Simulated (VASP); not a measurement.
YSe, 2 atoms in the cell. It takes space group Fm-3m (No. 225, cubic). Conventional cell: a = 5.700 Å, b = 5.700 Å, c = 5.700 Å, α = 90.00°, β = 90.00°, γ = 90.00°. Y (site symmetry m-3m) is surrounded by 6 Se at 2.85 Å. Se (site symmetry m-3m) has 6 Y at 2.85 Å as nearest neighbours.  The cell isn't the ideal one: relaxed again under DFT PBE+D3(BJ), scalar-relativistic, plane waves, PAW.

- Program: VASP 6.6.1
- Task: single point
- Functional: PBE
- Dispersion: D3(BJ)
- Potentials or basis: VASP PAW PBE potentials, release 64 (Y_sv, Se)
- Cutoff: 520 eV
- k mesh: 12 × 12 × 12
- Occupations: gaussian, width 0.1 eV
- Spin: no spin polarisation
- Dipole correction: no
- Further INCAR settings: ALGO = Fast; EDIFF = 1e-06; NBANDS = 16

Potentials or basis: VASP PAW PBE potentials, release 64 (Y_sv, Se).

Command:

```console
$ cat potpaw_PBE.64/Y_sv/POTCAR potpaw_PBE.64/Se/POTCAR > POTCAR
$ mpirun -np 1 vasp_std > vasp.out
```

Hardware: 1 thread of Intel(R) Xeon(R) Platinum 8488C (Sapphire Rapids), on a shared host.

Q: Estimate the wall time of this run.

A: Run time: 62 s on 1 thread of Intel(R) Xeon(R) Platinum 8488C (Sapphire Rapids), with other jobs on the host, peak memory 0.23 GiB. Counts: scf iterations 18, k points 72.
